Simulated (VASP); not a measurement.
# Mg8I15 (a cell with a defect) in VASP: single point with PBE

Aim: the single point of Mg8I15 (a cell with a defect) with PBE.

Everything below comes from runs of VASP 6.6.1. Logs are shortened: lines on timing, memory, paths and dates and some standing lists are left out, and cuts for length are marked.

### Step 1. The cell of the first run

The cell holds a defect, 23 atoms: a = 8.354 Å, b = 8.354 Å, c = 13.801 Å, α = 90.00°, β = 90.00°, γ = 120.00°.

### Step 2. Single point, PBE

File INCAR:

```
SYSTEM = Mg8I15
PREC = Accurate ; ENCUT = 520
EDIFF = 1E-7 ; ISMEAR = -1
SIGMA = 0.05 ; LREAL = Auto
LASPH = .True. ; NELM = 100
ALGO = Normal ; ISIF = 2
LWAVE = .False. ; LCHARG = .True.
GGA = PE ; LELF = .True.
LVHAR = .True. ; NBANDS = 78
```

File KPOINTS:

```
Automatic mesh
0
Gamma
  2 2 1
  0 0 0
```

File POSCAR:

```
Mg8I15
1.0
    8.3542923900      0.0000002200      0.0000000000
   -4.1771460000      7.2350295500      0.0000000000
    0.0000000000      0.0000000000     13.8014680000
Mg I
8 15
Direct
   -0.0218132305     -0.0475877801     -0.0136720963
    0.0043126821      0.0186254939      0.5003395291
    0.0033070394      0.4707036752      0.0018890020
    0.0039397165      0.5195359567      0.5009228004
    0.4935896248      0.0056976811      0.0102826743
    0.5034489221      0.0171819463      0.4999825381
    0.4945775371      0.4834414106     -0.0057951082
    0.5054874992      0.5192632404      0.5019478363
    0.1748238391      0.3556288117      0.3830488177
    0.1693778282      0.3141022365      0.8754537561
    0.3378414268      0.1835246030      0.6212381900
    0.1700366180      0.8524884273      0.3783843139
    0.3406639438      0.6593569373      0.1213537574
    0.1621177743      0.8119575634      0.8793504430
    0.3375984761      0.6869334660      0.6218779770
    0.6697175750      0.3490441656      0.3802486083
    0.9325588579      0.1516399881      0.1297358368
    0.6763560886      0.3243182125      0.8760599235
    0.8380465185      0.1847569255      0.6208183796
    0.6710180237      0.8508260830      0.3800612370
    0.8146248164      0.6141070731      0.1185700681
    0.6515476134      0.8219150752      0.8794094947
    0.8377769547      0.6851703620      0.6216699557
```

Potentials or basis: VASP PAW PBE potentials, release 64 (Mg, I).

Launch:

```
$ cat potpaw_PBE.64/Mg/POTCAR potpaw_PBE.64/I/POTCAR > POTCAR
$ mpirun -np 1 vasp_std > vasp.out
```

OUTCAR:

```text
SYSTEM = Mg8I15
   PREC = Accurate
   ENCUT = 520
   EDIFF = 1E-7
   ISMEAR = -1
   LREAL = Auto
   LASPH = .True.
   NELM = 100
   ISIF = 2
   GGA = PE

 ion  position               nearest neighbor table
   1  0.978  0.952  0.986-  17 2.73  14 2.78  22 2.80  10 3.03  21 3.05
   2  0.004  0.019  0.500-  19 2.92   9 2.93  20 2.93  12 2.93  11 2.93  23 2.94
   3  0.003  0.471  0.002-  21 2.90  10 2.91  18 2.94  13 2.95  14 2.99  17 3.00
   4  0.004  0.520  0.501-   9 2.92  23 2.92  19 2.93  15 2.94  16 2.94  12 2.94
   5  0.494  0.006  0.010-  13 2.94  18 2.96  14 3.01  22 3.06
   6  0.503  0.017  0.500-  16 2.91  15 2.92  11 2.93  20 2.93  12 2.94  19 2.94
   7  0.495  0.483  0.994-  10 2.87  21 2.89  22 2.92  18 2.96  13 2.96
   8  0.505  0.519  0.502-   9 2.90  23 2.92  20 2.93  11 2.93  15 2.94  16 2.95
   9  0.175  0.356  0.383-   8 2.90   4 2.92   2 2.93
  10  0.169  0.314  0.875-   7 2.87   3 2.91   1 3.03
  11  0.338  0.184  0.621-   6 2.93   2 2.93   8 2.93
  12  0.170  0.852  0.378-   2 2.93   6 2.94   4 2.94
  13  0.341  0.659  0.121-   5 2.94   3 2.95   7 2.96
  14  0.162  0.812  0.879-   1 2.78   3 2.99   5 3.01
  15  0.338  0.687  0.622-   6 2.92   4 2.94   8 2.94
  16  0.670  0.349  0.380-   6 2.91   4 2.94   8 2.95
  17  0.933  0.152  0.130-   1 2.73   3 3.00
  18  0.676  0.324  0.876-   3 2.94   7 2.96   5 2.96
  19  0.838  0.185  0.621-   2 2.92   4 2.93   6 2.94
  20  0.671  0.851  0.380-   2 2.93   6 2.93   8 2.93
  21  0.815  0.614  0.119-   7 2.89   3 2.90   1 3.05
  22  0.652  0.822  0.879-   1 2.80   7 2.92   5 3.06
  23  0.838  0.685  0.622-   8 2.92   4 2.92   2 2.94

  LATTYP: Found a hexagonal cell.
 ALAT       =     8.3542923900
 C/A-ratio  =     1.6520211833

  Lattice vectors:

 A1 = (   8.3542923900,   0.0000002200,   0.0000000000)
 A2 = (  -4.1771460000,   7.2350295500,   0.0000000000)
 A3 = (   0.0000000000,   0.0000000000,  13.8014680000)

Analysis of symmetry for initial positions (statically):
=====================================================================
 Subroutine PRICEL returns:
 Original cell was already a primitive cell.

 Routine SETGRP: Setting up the symmetry group for a
 hexagonal supercell.

 Subroutine GETGRP returns: Found  1 space group operations
 (whereof  1 operations were pure point group operations)
 out of a pool of 24 trial point group operations.

The static configuration has the point symmetry C_1 .

Analysis of symmetry for dynamics (positions and initial velocities):
=====================================================================
 Subroutine PRICEL returns:
 Original cell was already a primitive cell.

 Routine SETGRP: Setting up the symmetry group for a
 hexagonal supercell.

 Subroutine GETGRP returns: Found  1 space group operations
 (whereof  1 operations were pure point group operations)
 out of a pool of 24 trial point group operations.

The dynamic configuration has the point symmetry C_1 .

 Subroutine INISYM returns: Found  1 space group operations
 (whereof  1 operations are pure point group operations),
 and found     1 'primitive' translations

----------------------------------------------------------------------------------------

                                     Primitive cell

  volume of cell :     834.2098

  direct lattice vectors                    reciprocal lattice vectors
     8.354292390  0.000000220  0.000000000     0.119698945  0.069108214  0.000000000
    -4.177146000  7.235029550  0.000000000    -0.000000004  0.138216434  0.000000000
     0.000000000  0.000000000 13.801468000     0.000000000  0.000000000  0.072456060

  length of vectors
     8.354292390  8.354292387 13.801468000     0.138216434  0.138216434  0.072456060

  position of ions in fractional coordinates (direct lattice)
     0.978186769  0.952412220  0.986327904
     0.004312682  0.018625494  0.500339529
     0.003307039  0.470703675  0.001889002
     0.003939716  0.519535957  0.500922800
     0.493589625  0.005697681  0.010282674
     0.503448922  0.017181946  0.499982538
[... 15 lines left out ...]
     0.651547613  0.821915075  0.879409495
     0.837776955  0.685170362  0.621669956

  ion indices of the primitive-cell ions
   primitive index   ion index
                 1           1
                 2           2
                 3           3
                 4           4
                 5           5
                 6           6
[... 15 lines left out ...]
                22          22
                23          23

----------------------------------------------------------------------------------------

 KPOINTS: Automatic mesh

Automatic generation of k-mesh.
 Grid dimensions read from file:
 generate k-points for:    2    2    1

 Generating k-lattice:

  Cartesian coordinates                     Fractional coordinates (reciprocal lattice)
     0.059849472  0.034554107  0.000000000     0.500000000 -0.000000000  0.000000000
    -0.000000002  0.069108217  0.000000000     0.000000000  0.500000000  0.000000000
     0.000000000  0.000000000  0.072456060     0.000000000  0.000000000  1.000000000

  Length of vectors
     0.069108217  0.069108217  0.072456060

  Shift w.r.t. Gamma in fractional coordinates (k-lattice)
     0.000000000  0.000000000  0.000000000

 Subroutine IBZKPT returns following result:
 ===========================================

 Found      4 irreducible k-points:

 Following reciprocal coordinates:
            Coordinates               Weight
  0.000000  0.000000  0.000000      1.000000
  0.500000  0.000000  0.000000      1.000000
  0.000000  0.500000  0.000000      1.000000
  0.500000  0.500000  0.000000      1.000000
   k-points           NKPTS =      4   k-points in BZ     NKDIM =      4   number of bands    NBANDS=     78
   number of dos      NEDOS =    301   number of ions     NIONS =     23
   total plane-waves  NPLWV = 442368
   dimension x,y,z NGX =    64 NGY =   64 NGZ =  108
   dimension x,y,z NGXF=   128 NGYF=  128 NGZF=  216
   ions per type =               8  15
   NGX,Y,Z   is equivalent  to a cutoff of  12.74, 12.74, 13.01 a.u.
   NGXF,Y,Z  is equivalent  to a cutoff of  25.47, 25.47, 26.02 a.u.
 SYSTEM =  Mg8I15
   PREC   = accura    normal or accurate (medium, high low for compatibility)
   ISTART =      0    job   : 0-new  1-cont  2-samecut
   ICHARG =      2    charge: 1-file 2-atom 10-const
   ISPIN  =      1    spin polarized calculation?
   LNONCOLLINEAR =      F non collinear calculations
   LSORBIT =      F    spin-orbit coupling
   LASPH  =      T    aspherical Exc in radial PAW
   ENCUT  =  520.0 eV  38.22 Ry    6.18 a.u.  15.53 15.53 25.66*2*pi/ulx,y,z
   NELM   =    100;   NELMIN=  2; NELMDL= -5     # of ELM steps
   EDIFF  = 0.1E-06   stopping-criterion for ELM
   LREAL  =      T    real-space projection
   EDIFFG = 0.1E-05   stopping-criterion for IOM
   NSW    =      0    number of steps for IOM
   IBRION =     -1    ionic relax: 0-MD 1-quasi-New 2-CG
   NFREE  =      0    steps in history (QN), initial steepest desc. (CG)
   ISIF   =      2    stress and relaxation
   ISYM   =      2    0-nonsym 1-usesym 2-fastsym
   POTIM  = 0.5000    time-step for ionic-motion
   TEBEG  =    0.0;   TEEND  =   0.0 temperature during run
   PSTRESS=    0.0 pullay stress
   NELECT =     121.0000    total number of electrons
   NUPDOWN=      -1.0000    fix difference up-down
   EMIN   =  10.00;   EMAX   =-10.00  energy-range for DOS
   EFERMI =   0.00;   METHOD = LEGACY
   ISMEAR =    -1;   SIGMA  =   0.05  broadening in eV -4-tet -1-fermi 0-gaus
   EFERMI_NEDOS =   21; number of points for ismear=-14 and -15
   IALGO  =     38    algorithm
   IMIX   =      4    mixing-type and parameters
     AMIX     =   0.40;   BMIX     =  1.00
     AMIX_MAG =   1.60;   BMIX_MAG =  1.00
  volume/ion in A,a.u.               =      36.27       244.76
  Fermi-wavevector in a.u.,A,eV,Ry     =   0.860158  1.625463 10.066565  0.739872
  Thomas-Fermi vector in A             =   1.977621
   LORBIT       =      0    0 simple, 1 ext, 2 COOP (PROOUT), +10 PAW based schemes
   GGA     = PE    functional components
   LHFCALC =     F    Hartree Fock is set to
   AEXX    =    0.0000 exact exchange contribution
   IVDW    =     0    specifies the selected vdW correction
   LEPSILON=     F    determine dielectric tensor
   LRPA    =     F    only Hartree local field effects (RPA)
 non-spin polarized calculation
  energy-cutoff  :      520.00
  volume of cell :      834.21
 maximum number of plane-waves:     22455
 NGX is ok and might be reduce to    64
   NGX = 31   NGY = 31   NGZ = 51

 number of electron     121.0000001 magnetization

 Free energy of the ion-electron system (eV)
  ---------------------------------------------------
  ext. energy  EPLUGINS =         0.00000000
  ---------------------------------------------------
  free energy    TOTEN  =       -56.56180900 eV

  energy without entropy =      -56.51613255  energy(sigma->0) =      -56.53897077

 E-fermi :   4.5412     XC(G=0):  -7.9146

 val. band max:        3.9739708125   @ k =   0.0000   0.0000   0.0000
 cond. band min:       4.5448942037   @ k =   0.5000   0.5000   0.0000
 fundamental gap:      0.5709233912
 Fermi energy:         4.5412283868

 k-point     1 :       0.0000    0.0000    0.0000
  band No.  band energies     occupation
      1     -10.2208      2.00000
      2     -10.0711      2.00000
      3      -9.7228      2.00000
      4      -9.6186      2.00000
      5      -9.5734      2.00000
      6      -9.5653      2.00000
[... 64 lines left out ...]
     71       6.5738      0.00000
     72       6.8160      0.00000

 k-point     2 :       0.5000    0.0000    0.0000
  band No.  band energies     occupation
      1      -9.9634      2.00000
      2      -9.9331      2.00000
      3      -9.8413      2.00000
      4      -9.8172      2.00000
      5      -9.6296      2.00000
      6      -9.5987      2.00000
[... 64 lines left out ...]
     71       7.2647      0.00000
     72       7.3247      0.00000

 k-point     3 :       0.0000    0.5000    0.0000
  band No.  band energies     occupation
      1      -9.9942      2.00000
      2      -9.9177      2.00000
      3      -9.8580      2.00000
      4      -9.7729      2.00000
      5      -9.6454      2.00000
      6      -9.5939      2.00000
[... 64 lines left out ...]
     71       7.1739      0.00000
     72       7.2364      0.00000

 k-point     4 :       0.5000    0.5000    0.0000
  band No.  band energies     occupation
      1      -9.9658      2.00000
      2      -9.9340      2.00000
      3      -9.8392      2.00000
      4      -9.8218      2.00000
      5      -9.6317      2.00000
      6      -9.5850      2.00000
[... 64 lines left out ...]
     71       7.1855      0.00000
     72       7.2693      0.00000
 [bands above 72 left out]

------------------------ aborting loop because EDIFF is reached ----------------------------------------

  FORCE on cell =-STRESS in cart. coord.  units (eV):
  Direction    XX          YY          ZZ          XY          YZ          ZX
  --------------------------------------------------------------------------------------
  -------------------------------------------------------------------------------------
  Total        2.8969370      3.5793633      5.5957310      1.2555376      0.5372178     -1.0325000
  in kB        5.5638366      6.8744997     10.7471210      2.4113765      1.0317766     -1.9830121
  external PRESSURE =       7.7284858 kB  Pullay stress =       0.0000000 kB

 VOLUME and BASIS-vectors are now :
 -----------------------------------------------------------------------------
  energy-cutoff  :      520.00
  volume of cell :      834.21
      direct lattice vectors                 reciprocal lattice vectors
     8.354292390  0.000000220  0.000000000     0.119698945  0.069108214  0.000000000
    -4.177146000  7.235029550  0.000000000    -0.000000004  0.138216434  0.000000000
     0.000000000  0.000000000 13.801468000     0.000000000  0.000000000  0.072456060

 POSITION                                       TOTAL-FORCE (eV/Angst)
 -----------------------------------------------------------------------------------
      4.19369      6.89073     13.61277         0.037508      0.033240      0.018220
     -0.04177      0.13476      6.90542         0.004984      0.004848     -0.001185
     -1.93857      3.40556      0.02607         0.068868     -0.028927      0.044085
     -2.13726      3.75886      6.91347         0.005193     -0.001825     -0.006603
      4.09979      0.04122      0.14192        -0.008785     -0.018472     -0.007434
      4.13419      0.12431      6.90049         0.004503      0.005584      0.001443
[... 15 lines left out ...]
      2.00996      5.94658     12.13714         0.022158     -0.015548      0.011094
      4.13698      4.95723      8.57996         0.006217     -0.013254     -0.017244
 -----------------------------------------------------------------------------------
    total drift:                               -0.011147      0.003216     -0.001114

  FREE ENERGIE OF THE ION-ELECTRON SYSTEM (eV)
  ---------------------------------------------------
  free  energy   TOTEN  =       -56.5618089967 eV

  energy  without entropy=      -56.5161325463  energy(sigma->0) =      -56.53897077
```

It took 11 min on 1 thread of Intel Xeon Platinum 8488C (Sapphire Rapids), shared host; peak memory 0.88 GiB.

Results:

```yaml
Free_energy: -56.5618 eV
Pressure: 0.8 GPa
Largest_force: 0.520 eV/Å
Band_gap_on_the_k_mesh: zero (an odd number of electrons rules out a gap without spin polarisation)
```

Forces on the atoms (eV/Å):
```
Mg   0.038  0.033  0.018
Mg   0.005  0.005 -0.001
Mg   0.069 -0.029  0.044
Mg   0.005 -0.002 -0.007
Mg  -0.009 -0.018 -0.007
Mg   0.005  0.006  0.001
Mg   0.074  0.025 -0.013
Mg   0.007 -0.001  0.001
I    0.007 -0.023 -0.012
I    0.060 -0.023  0.018
I    0.012 -0.010 -0.013
I    0.006 -0.005  0.005
I    0.059 -0.009 -0.002
I    0.017 -0.039  0.014
I   -0.001 -0.017 -0.022
I    0.004  0.002 -0.002
I   -0.514  0.043 -0.070
I    0.069 -0.009  0.053
I    0.007 -0.007 -0.011
I    0.005 -0.006  0.009
I    0.048  0.115  0.004
I    0.022 -0.016  0.011
I    0.006 -0.013 -0.017
```

Stress tensor (GPa, compression positive):
```
 0.56  0.24 -0.20
 0.24  0.69  0.10
-0.20  0.10  1.07
```

Caveat: the k points lie up to 0.46 Å⁻¹ apart, too coarse for converged energies and pressures of a metal; spin-orbit coupling is left out, which moves the levels of the heavy elements; an odd number of electrons without spin polarisation forces a metal; a magnetic or distorted state may lie lower.
